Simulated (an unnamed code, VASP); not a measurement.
# AgBr: VASP beside the unnamed code, part 2 of 2

Aim: how closely do two programs agree when they are given the same cell, functional and k mesh? The cell is taken from a series of VASP runs on this material, whose earlier steps may have relaxed, scaled or displaced it; both programs get it as it stands.

VASP 6.6.1 and the unnamed code.

So far: Set-up; VASP: elastic constants, LDA.

### 3. The unnamed code: elastic constants, LDA

Level of this step: the unnamed code beside VASP: Kohn-Sham DFT, plane waves, LDA (unnamed code).

The unnamed code runs on its default PAW (the set named soft_2) files.

The same cell, functional (in two slightly different forms), mesh and smearing now go to the unnamed code, which takes its cutoff from its data sets.

input.yaml

```yaml
crystal:
  lattice:
    - [0.0, 2.7939960481, 2.7939960481]
    - [2.7939960481, 0.0, 2.7939960481]
    - [2.7939960481, 2.7939960481, 0.0]
  atoms:
    - { symbol: Ag, position: [0.0, 0.0, 0.0] }
    - { symbol: Br, position: [0.5, 0.5, 0.5] }
hamiltonian:
  xc: lda
  pseudopotentials: { kind: paw }
kpoints:
  mp_grid: { grid: [8, 8, 8] }
scf:
  occupations: { method: gaussian, width: 0.03 }
elastic:
  mode: relaxed_ion
  stencil: two_point
output:
  forces: true
  stress: true
```

Run with:

```sh
> dft run input.yaml --threads 4 --pin off --max-ram 9216MiB --backend cpu --events-out ev --progress --plain --runs-dir out
```

Numbers of over 12 decimals in the logs are rounded to 6 here.

The program printed:

```text
Engine: dft, aarch64-unknown-linux-gnu
Pseudopotentials: kind: paw
Pseudopotential: Ag, paw, valence charge 19, recommended cutoff 420 eV (normal), Ag.paw
Pseudopotential: Br, paw, valence charge 7, recommended cutoff 420 eV (normal), Br.paw
Functional definition: SPW92
  exchange = slater_x
  correlation = pw_c
Crystal: 2 atoms, lattice volume = 43.622 Å³
Basis set: ecut = 420 eV, 869 PW (Γ)
Bands: 17, of which v1, the nominal top of the filled ones, is band 13 counted from 1 (12 counted from 0)
Symmetry: 48 space group operations
Space group: Fm-3m (ITA 225), of the structure as read, at distance tolerance 3.5e-5 Å
k-points: 29 of 512
Non-local potential: Ag, projectors of the file, l = 0: 3, l = 1: 2, l = 2: 2, l = 3: 1
Non-local potential: Br, projectors of the file, l = 0: 2, l = 1: 2, l = 2: 2
PAW form: soft (Blöchl's): semilocal exchange-correlation on the pseudo side does not see the compensation charge
PAW frozen core: Ag, regenerated for the run's functional, and the local potential with it (the file was generated under x = pbe(κ = 0.804, μ = 0.219515), c = pbe(β = 0.066725))
PAW frozen core: Br, regenerated for the run's functional, and the local potential with it (the file was generated under x = pbe(κ = 0.804, μ = 0.219515), c = pbe(β = 0.066725))
PAW one-centre angular grid: Ag, 590 points (default); XC on 64 Gauss nodes
PAW one-centre angular grid: Br, 110 points (default); XC on 64 Gauss nodes
Initial density: superposition of atomic densities (neutral atoms: chi_scale 0, normalization atom), corrected by the library's trained network
Initial wavefunctions: pseudopotential atomic-orbital guess
Functional: x = slater, c = lda
SCF iter   1: F=—  HF=-10152.479760 eV  |F-HF|=—  |Δ(HF+E_count)|=         —  Δρ=9.76e-3  dr2=3.34e-2  ethr=1.77e-3  ⟨swp⟩=5.1  Hψ=2428  notcnv=0
preconditioner: auto → none  [insulator: Δε(μ)=0.281 eV  Ē_g=10.788 eV  σ=0.030 eV  W_gap=1.00  n_scr=14 (ndim 8)  ℏωp=23.9 eV  f_vac=0.014  D(μ)=0.00/eV (n_scr^D=0)  ε∞_Penn≈5.9]
SCF iter   2: F=—  HF=-10152.473502 eV  |F-HF|=—  |Δ(HF+E_count)|=   6.26e-3  Δρ=4.74e-3  dr2=6.74e-3  ethr=1.29e-4  ⟨swp⟩=2.8  Hψ=1201  notcnv=0
SCF iter   3: F=—  HF=-10152.471575 eV  |F-HF|=—  |Δ(HF+E_count)|=   1.93e-3  Δρ=1.92e-3  dr2=6.91e-4  ethr=2.59e-5  ⟨swp⟩=2.4  Hψ=895  notcnv=0
SCF iter   4: F=—  HF=-10152.471422 eV  |F-HF|=—  |Δ(HF+E_count)|=   1.53e-4  Δρ=4.96e-4  dr2=5.39e-5  ethr=2.66e-6  ⟨swp⟩=2.3  Hψ=752  notcnv=0
SCF iter   5: F=—  HF=-10152.471407 eV  |F-HF|=—  |Δ(HF+E_count)|=   1.54e-5  Δρ=3.77e-5  dr2=2.51e-7  ethr=2.07e-7  ⟨swp⟩=1.1  Hψ=505  notcnv=0
SCF iter   6: F=—  HF=-10152.471380 eV  |F-HF|=—  |Δ(HF+E_count)|=   2.64e-5  Δρ=4.47e-6  dr2=4.79e-9  ethr=9.67e-10  ⟨swp⟩=2.1  Hψ=772  notcnv=0
SCF iter   7: F=—  HF=-10152.471380 eV  |F-HF|=—  |Δ(HF+E_count)|=  7.24e-10  Δρ=6.01e-7  dr2=5.51e-11  ethr=1.84e-11  ⟨swp⟩=2.2  Hψ=829  notcnv=0
SCF iter   8: F=—  HF=-10152.471380 eV  |F-HF|=—  |Δ(HF+E_count)|=  2.91e-11  Δρ=4.78e-8  dr2=7.44e-13  ethr=2.12e-13 (applied; sched 1.00e-12)  ⟨swp⟩=2.1  Hψ=866  notcnv=0
SCF iter   9: F=-10152.471380 eV  HF=-10152.471380 eV  |F-HF|=0.00e0  |Δ(HF+E_count)|=  1.82e-12  Δρ=4.01e-9  dr2=2.95e-15  ethr=1.00e-12  ⟨swp⟩=5.0  Hψ=1887  notcnv=0
SCF 1 converged in 9 iterations: F = -10152.471380 eV  dr2 = 2.95e-15
  greatest PAW one-centre occupation: 1.002 electrons in one spin orbital (limit 2), on the Ag atom at site 0 (counted from 0), in its partial waves of l = 0
Crystal: 2 atoms, lattice volume = 43.535 Å³
Symmetry: 16 space group operations
k-points: 59 of 512
Initial density: handed on by an earlier stage of this run
Initial wavefunctions: those handed on with the density
iter 1 solved again at ethr=5.66e-8 eV; its pass at ethr=3.10e-3 eV (dr2=1.47e-5 eV) is discarded
[...]
preconditioner: auto → none  [insulator: Δε(μ)=0.375 eV  Ē_g=10.883 eV  σ=0.030 eV  W_gap=1.00  n_scr=14 (ndim 8)  ℏωp=23.9 eV  f_vac=0.007  D(μ)=0.00/eV (n_scr^D=0)  ε∞_Penn≈5.8]
[...]
SCF 2 converged in 7 iterations: F = -10152.471392 eV  dr2 = 4.72e-14
Crystal: 2 atoms, lattice volume = 43.709 Å³
[...]
preconditioner: auto → none  [insulator: Δε(μ)=0.374 eV  Ē_g=10.862 eV  σ=0.030 eV  W_gap=1.00  n_scr=14 (ndim 8)  ℏωp=23.8 eV  f_vac=0.008  D(μ)=0.00/eV (n_scr^D=0)  ε∞_Penn≈5.8]
[...]
SCF 3 converged in 6 iterations: F = -10152.471246 eV  dr2 = 2.11e-15
Symmetry: 8 space group operations
k-points: 95 of 512
[...]
preconditioner: auto → none  [insulator: Δε(μ)=0.380 eV  Ē_g=10.873 eV  σ=0.030 eV  W_gap=1.00  n_scr=14 (ndim 8)  ℏωp=23.9 eV  f_vac=0.008  D(μ)=0.00/eV (n_scr^D=0)  ε∞_Penn≈5.8]
[...]
SCF iter   3: F=—  HF=-10152.471367 eV  |F-HF|=—  |Δ(HF+E_count)|=   1.05e-8  Δρ=1.50e-6  dr2=4.00e-10  ethr=2.02e-10  ⟨swp⟩=2.3  Hψ=2636  notcnv=0
SCF iter   4: F=—  HF=-10152.471367 eV  |F-HF|=—  |Δ(HF+E_count)|=  2.33e-10  Δρ=1.05e-6  dr2=4.73e-10  ethr=1.54e-12  ⟨swp⟩=2.0  Hψ=2846  notcnv=0
SCF iter   5: F=—  HF=-10152.471367 eV  |F-HF|=—  |Δ(HF+E_count)|=  1.42e-10  Δρ=1.02e-7  dr2=4.44e-12  ethr=1.54e-12  ⟨swp⟩=2.6  Hψ=2638  notcnv=0
SCF iter   6: F=-10152.471367 eV  HF=-10152.471367 eV  |F-HF|=0.00e0  |Δ(HF+E_count)|=    0.00e0  Δρ=6.36e-9  dr2=1.35e-14  ethr=1.00e-12  ⟨swp⟩=3.9  Hψ=7332  notcnv=0
SCF 4 converged in 6 iterations: F = -10152.471367 eV  dr2 = 1.35e-14
iter 1 solved again at ethr=2.34e-12 eV; its pass at ethr=3.10e-3 eV (dr2=6.08e-10 eV) is discarded
SCF iter   1: F=—  HF=-10152.471367 eV  |F-HF|=—  |Δ(HF+E_count)|=         —  Δρ=3.34e-6  dr2=6.69e-10  ethr=2.34e-12  ⟨swp⟩=3.2  Hψ=10699  notcnv=0
SCF iter   2: F=—  HF=-10152.471367 eV  |F-HF|=—  |Δ(HF+E_count)|=  1.02e-10  Δρ=1.62e-6  dr2=1.90e-10  ethr=2.34e-12  ⟨swp⟩=2.1  Hψ=2744  notcnv=0
SCF iter   3: F=—  HF=-10152.471367 eV  |F-HF|=—  |Δ(HF+E_count)|=  1.09e-10  Δρ=5.85e-7  dr2=1.15e-10  ethr=7.30e-13 (applied; sched 1.00e-12)  ⟨swp⟩=2.0  Hψ=2357  notcnv=0
SCF iter   4: F=—  HF=-10152.471367 eV  |F-HF|=—  |Δ(HF+E_count)|=  3.27e-11  Δρ=9.69e-8  dr2=1.67e-12  ethr=4.42e-13 (applied; sched 1.00e-12)  ⟨swp⟩=2.0  Hψ=2711  notcnv=0
SCF iter   5: F=-10152.471367 eV  HF=-10152.471367 eV  |F-HF|=5.46e-12  |Δ(HF+E_count)|=  1.82e-12  Δρ=3.01e-8  dr2=8.30e-14  ethr=1.00e-12  ⟨swp⟩=3.8  Hψ=6909  notcnv=0
SCF 5 converged in 5 iterations: F = -10152.471367 eV  dr2 = 8.30e-14
SCF converged after 9 iterations
Free energy (F): -10152.471380 eV
Harris-Foulkes:  -10152.471380 eV  (|F-HF|=0.00e0)
Internal energy: -10152.471380 eV  (E = F + TS)
E sigma→0 (E₀):  -10152.471380 eV
Fermi energy:    9.496728 eV
--- Per-component energies (eV) ---
  E_band       = -342.711842
  E_kinetic    = 663.059908
  E_local      = -3210.097855  (includes V_loc(G=0)·N_el)
  E_nonlocal   = 161.715300
  E_hartree    = 1405.316498
  E_xc         = -443.688204
  E_vxc        = -337.946503  (∫ρ·V_xc dr)
  E_paw        = -5934.217065  (= ΣΔE_a)
  E_vpaw       = -430.075951  (= ΣTr[D̂ρ^β])
  E_aug_tail   = 0.000266  (compensation charges beyond the density's cutoff)
  E_ewald      = -2795.491547
  E_core_change = 0.931319  (= ΣΔE_core)
  E_smearing   = -0.000000  (= −TS)
  E_closure    = 0.000000  (closes the sum)
  Σ components = -10152.471380   (vs F -10152.471380, Δ=0.00e0)
--- Forces (eV/Å), atoms counted from 1 ---
  atom   1  Ag    -0.00000000    -0.00000000     0.00000000
  atom   2  Br     0.00000000    -0.00000000     0.00000000
  max |Σ_I F_I| component: 7.03e-30 eV/Å
--- Stress (GPa, compression-positive) ---
       -0.138005       0.000000       0.000000
       -0.000000      -0.138005      -0.000000
        0.000000       0.000000      -0.138005
  P = ⅓ Tr σ = -0.1380 GPa (-1.380 kbar)
--- Band table (eV; the first three rows and the last of 29) ---
  k-point 0: bands = [... 9 lower, 6.0683, 7.0693, 7.0693, 7.0693, 9.6851, 19.1432, 19.1432, 19.1432]
  k-point 1: bands = [... 9 lower, 6.1198, 6.6660, 7.5985, 7.5985, 10.6359, 17.6649, 18.7549, 18.7549]
  k-point 2: bands = [... 9 lower, 6.2529, 6.6342, 8.3982, 8.3982, 12.0475, 16.2795, 17.3498, 17.3498]
  k-point 28: bands = [... 9 lower, 6.6186, 6.6728, 6.6728, 7.4484, 13.0314, 16.2480, 16.8275, 16.8275]
--- Elastic constants: 2 strain directions × 2 members + reference (group order 48) ---
  dense FFT box of the reference and of every strained cell: 27×27×27
  strains applied: 11, 23; error gains: componentwise 1.00 (the most a stress slope's error grows in a printed constant), spectral 1.73 (1 for all six strains in a standard setting)
  C = ∂σ_k/∂η_j (tension-positive GPa; Voigt order 11 22 33 23 13 12):
        95.030     46.428     46.428      0.000      0.000      0.000
        46.428     95.030     46.428      0.000      0.000     -0.000
        46.428     46.428     95.030      0.000     -0.000      0.000
        -0.000      0.000      0.000      7.540     -0.000     -0.000
        -0.000      0.000      0.000     -0.000      7.540      0.000
        -0.000      0.000     -0.000     -0.000     -0.000      7.540
  reference stress σ⁰ (GPa):      0.138      0.138      0.138     -0.000     -0.000      0.000
  C* (energy form; C + prestress term) asymmetry max|C*_kj − C*_jk| = 7.105e-15 GPa — a small one proves nothing (zero by symmetry where the batch's group is 432, −43m or m−3m); a large one is finite-difference/SCF noise where every solve meets its electron count
  moduli (Voigt/Reuss/Hill, GPa): K = 62.63/62.63/62.63   G = 14.24/10.41/12.33   E = 34.71   ν = 0.408
  mechanically stable: yes (min eigenvalue of sym C = 7.54 GPa)
  strain η (Voigt 11):  stress-route row diagonal C_11 = 95.03 GPa, energy-path curvature d²(F+E_count+ΔE)/dδ²/Ω₀ = 94.98 GPa
         δ    σ_11 (GPa)             F (eV)   n_scf  n_hpsi   n_pw
    -2.000e-3      -0.0552      -10152.4713919       7   19140    877   relax 0 steps, max|allowed force component| 7.40e-31 eV/Å
     2.000e-3       0.3249      -10152.4712458       6   17645    877   relax 0 steps, max|allowed force component| 1.48e-31 eV/Å
  strain η (Voigt 23):  stress-route row diagonal C_44 = 7.54 GPa, energy-path curvature d²(F+E_count+ΔE)/dδ²/Ω₀ = 7.41 GPa
         δ    σ_23 (GPa)             F (eV)   n_scf  n_hpsi   n_pw
    -2.000e-3      -0.0151      -10152.4713669       6   29622    877   relax 0 steps, max|allowed force component| 2.37e-30 eV/Å
     2.000e-3       0.0151      -10152.4713669       5   26750    877   relax 0 steps, max|allowed force component| 3.94e-30 eV/Å
```

Wall time 3.9 s (4 threads of Arm Neoverse V1, shared host); peak memory 0.37 GiB.

The run ends at a pressure of -0.14 GPa.

### 4. Differences

Known differences besides the potentials themselves: the two LDA forms differ slightly; the data sets hold 26 valence electrons in the unnamed code (default PAW (the set named soft_2) files) and 18 in VASP; the cutoff is 420 eV in the unnamed code and 700 eV in VASP; VASP's log shows a relativistic correction to its local exchange, the unnamed code's none. Total energies have different zeros and are not compared.

Both answers:

```csv
quantity,unnamed code,VASP,difference
C11 (GPa),95.0,96.8,-1.78 %
C22 (GPa),95.0,96.8,-1.78 %
C33 (GPa),95.0,96.8,-1.78 %
C12 (GPa),46.4,46.6,-0.34 %
C13 (GPa),46.4,46.6,-0.34 %
C23 (GPa),46.4,46.6,-0.34 %
C44 (GPa),7.5,7.6,-0.79 %
C55 (GPa),7.5,7.6,-0.79 %
C66 (GPa),7.5,7.6,-0.79 %
```

### 5. VASP: zone-centre phonons, LDA

Second derivatives magnify differences that forces hide, and they need a tight electronic threshold. The cell compared in this pair holds 44.93 Å³, against 43.62 Å³ for the pair before.

INCAR

```
SYSTEM = AgBr
PREC = Accurate
ENCUT = 500
EDIFF = 1E-08
NELM = 100
ISMEAR = 0
SIGMA = 0.03
LREAL = .FALSE.
ALGO = Normal
GGA = CA
NBANDS = 15
LASPH = .TRUE.
LORBIT = 11
LWAVE = .FALSE.
LCHARG = .FALSE.
KPAR = 4
IBRION = 8
LEPSILON = .TRUE.
LPEAD = .TRUE.
ISIF = 2
```

POSCAR

```
AgBr
1.0
    0.0000000000      2.8216611745      2.8216611745
    2.8216611745      0.0000000000      2.8216611745
    2.8216611745      2.8216611745      0.0000000000
Ag Br
1 1
Direct
    0.0000000000      0.0000000000      0.0000000000
    0.5000000000      0.5000000000      0.5000000000
```

KPOINTS

```
Automatic mesh
0
Gamma
14 14 14
0 0 0
```

Potentials, in the order of the species: Ag and Br (LDA family, release 64).

Run with:

```sh
> mpirun -np 4 vasp_std
```

The program printed:

```text
[... set-up lines as in an earlier step ...]
 entering main loop
       N       E                     dE             d eps       ncg     rms          rms(c)
DAV:   1     0.961604755901E+02    0.96160E+02   -0.83271E+03  3176   0.104E+03
DAV:   2    -0.309677436740E+01   -0.99257E+02   -0.92754E+02  3855   0.224E+02
DAV:   3    -0.649935285120E+01   -0.34026E+01   -0.33956E+01  3596   0.436E+01
DAV:   4    -0.651825012655E+01   -0.18897E-01   -0.18896E-01  4051   0.351E+00
[...]
DAV:  12    -0.640504188748E+01    0.22530E-06   -0.27060E-07  3582   0.578E-03    0.231E-03
DAV:  13    -0.640504188308E+01    0.43935E-08   -0.13885E-07  3897   0.243E-03    0.750E-04
DAV:  14    -0.640504188334E+01   -0.25398E-09   -0.13189E-09  2197   0.430E-04
   1 F= -.64050419E+01 E0= -.64050419E+01  d E =-.417250E-17
 Linear response reoptimize wavefunctions to high precision
DAV:   1    -0.640504188294E+01    0.39608E-09   -0.41853E-10  2757   0.227E-04
DAV:   2    -0.640504188295E+01   -0.79581E-11   -0.74922E-11  2015   0.594E-05
 Linear response to external field (no local field effect), progress :
[...]
RMM:  10    -0.303269238307E+00   -0.86966E-08   -0.26163E-09 10409   0.953E-06    0.487E-07
 first order change of Fermi-energy  -0.26012E-03
 force on displaced ion       1 direction 1 :  -1.221   0.000   0.000
 Born effective charge ion    1 direction 1 :   1.511   0.000   0.000
 Linear response progress:
  Degree of freedom:   2/  2
       N       E                     dE             d eps       ncg     rms          rms(c)
RMM:   1    -0.135755443604E+00   -0.13576E+00    0.83358E-02 16589   0.192E+00
RMM:   2    -0.134587354147E+00    0.11681E-02   -0.17320E-03 11322   0.282E-01    0.590E-02
RMM:   3    -0.134685064243E+00   -0.97710E-04   -0.35603E-05 11922   0.383E-02    0.301E-02
RMM:   4    -0.134802331903E+00   -0.11727E-03   -0.14455E-05 12033   0.231E-02    0.409E-03
[...]
RMM:  10    -0.134817366176E+00   -0.30678E-07   -0.28967E-08 12603   0.150E-05    0.289E-06
RMM:  11    -0.134817376257E+00   -0.10081E-07   -0.20996E-08 10942   0.851E-06    0.306E-07
RMM:  12    -0.134817377390E+00   -0.11326E-08    0.78650E-09  6019   0.671E-06    0.188E-07
 first order change of Fermi-energy   0.11258E-02
 force on displaced ion       2 direction 1 :  -1.244   0.000   0.000
 Born effective charge ion    2 direction 1 :  -1.511   0.000   0.000
 Born effective charges drift removed
 Linear response finished
```

Parts of OUTCAR (step 5):

```text
  Total       -0.4940366     -0.4940366     -0.4940366      0.0000000      0.0000000     -0.0000000
  in kB      -17.6167239    -17.6167239    -17.6167239      0.0000000      0.0000000     -0.0000000
  external PRESSURE =     -17.6167239 kB  Pullay stress =       0.0000000 kB

 POSITION                                       TOTAL-FORCE (eV/Angst)
 -----------------------------------------------------------------------------------
      0.00000      0.00000      0.00000         0.000000      0.000000      0.000000
      2.82166      2.82166      2.82166        -0.000000     -0.000000     -0.000000
 -----------------------------------------------------------------------------------
    total drift:                               -0.000000      0.000000      0.000000

 MACROSCOPIC STATIC DIELECTRIC TENSOR (including local field effects in DFT)
 ------------------------------------------------------
           6.691349    -0.000000     0.000000
           0.000000     6.691349     0.000000
          -0.000000    -0.000000     6.691349
 ------------------------------------------------------

 MACROSCOPIC STATIC DIELECTRIC TENSOR IONIC CONTRIBUTION
 ------------------------------------------------------
           7.458772     0.000000     0.000000
           0.000000     7.458772     0.000000
           0.000000     0.000000     7.458772
 ------------------------------------------------------

[... 2 further parts left out ...]
```

### 6. The unnamed code: zone-centre phonons, LDA

The same cell, functional (in two slightly different forms) and mesh now go to the unnamed code, which takes its cutoff from its data sets.

The cell is taken from a series of VASP runs on this material, whose earlier steps may have relaxed, scaled or displaced it; both programs get it as it stands.

input.yaml

```yaml
crystal:
  lattice:
    - [0.0, 2.8216611745, 2.8216611745]
    - [2.8216611745, 0.0, 2.8216611745]
    - [2.8216611745, 2.8216611745, 0.0]
  atoms:
    - { symbol: Ag, position: [0.0, 0.0, 0.0] }
    - { symbol: Br, position: [0.5, 0.5, 0.5] }
hamiltonian:
  xc: lda
  pseudopotentials: { kind: paw }
kpoints:
  mp_grid: { grid: [14, 14, 14] }
scf:
  occupations: { method: fixed }
phonons:
  method: dfpt
  qpoints: [[0, 0, 0]]
  dielectric: true
  rigid_motions: translations
```

Run with:

```sh
> dft run input.yaml --threads 4 --pin off --max-ram 9216MiB --backend cpu --events-out ev --progress --plain --runs-dir out
```

The program printed:

```text
[...]
Crystal: 2 atoms, lattice volume = 44.931 Å³
Basis set: ecut = 420 eV, 893 PW (Γ), exchange–correlation on 54×54×54 points (8 copies of the dense FFT grid, shifted against one another)
Bands: 17, of which v1, the nominal top of the filled ones, is band 13 counted from 1 (12 counted from 0)
Symmetry: 48 space group operations
k-points: 244 of 2744 (irreducible under 8 space group operations, time reversal used)
[...]
123.67      1             1.1657
  optical modes at Γ + LO–TO along q̂ = [0.0000, 0.0000, 1.0000]:
      ω (cm⁻¹)  modes    IR ((D/Å)²/amu)
         84.53      2             2.3313
        123.67      1             1.1657
--- Phonons (arbitrary-q DFPT): 1 explicit q-point ---
  q = [0, 0, 0] (of the zone-centre solve; hermiticity 1.83e-5, symmetrization 4.94e-13): -0.00 -0.00 0.00 84.53 84.53 84.53
  sum rule: each row above includes the acoustic sum rule's correction from the zone centre's row sums; it moved no ω² by more than (0.66 cm⁻¹)²
[key lines of the parts left out:]
SCF converged after 7 iterations
Free energy (F): -10152.463243 eV
Fermi energy:    8.766882 eV
```

Wall time 50 s (4 threads); peak memory 1.1 GiB; 3.2 min of CPU time.

### 7. Differences

What differs besides the data sets and the points named for the pairs above, as far as they apply: the cutoff is 420 eV in the unnamed code and 500 eV in VASP. Total energies have different zeros and are not compared.

Both answers:

```csv
quantity,unnamed code,VASP,difference
ε∞ xx,6.79,6.69,+1.49 %
ε∞ yy,6.79,6.69,+1.49 %
ε∞ zz,6.79,6.69,+1.49 %
Born charge of Ag1 (mean of the diagonal) (e),1.52,1.51,+0.01
Born charge of Br2 (mean of the diagonal) (e),-1.52,-1.51,-0.01
optical mode 1 to 3 (cm⁻¹),84.5,85.5,-1.16 %
```

Modes are paired by rising frequency and degeneracy, not by their patterns, so a pair may still set unlike modes beside each other.

### 8. Summary of results

| Item | Value |
| --- | --- |
| difference in C11 (elastic constants, LDA) | -1.8 % |
| r.m.s. difference of the optical zone-centre modes, each program's sorted by frequency (zone-centre phonons, LDA) | 0.99 cm⁻¹ |
| difference in ε∞ xx (zone-centre phonons, LDA) | +1.5 % |

**Reading.** The difference in C11 is -1.8 % (elastic constants, LDA), within the 5 % picked in this series as the mark of a large difference. Among the rows given in per cent, the largest difference of the zone-centre phonons, LDA pair is in ε∞ xx, +1.5 %; the dielectric tensor converges slowly with the mesh, which the unnamed code refines and VASP takes as typed. Such differences can come from data sets, numerical settings and the points named under the comparisons, not from the functional's error against experiment.

[Lines on the potential files, build, host, timing and source positions are cut from VASP's logs without a mark.]

[Logs are printed without paths, hosts, clocks, repeated set-up lines and the standing remarks that a program may print on its own settings, such as how far it seeks lower states.]

[Hosts, paths, dates, database ids (printed as entryN), source tags and the programs' standing remarks are cut or masked in the printed files.]
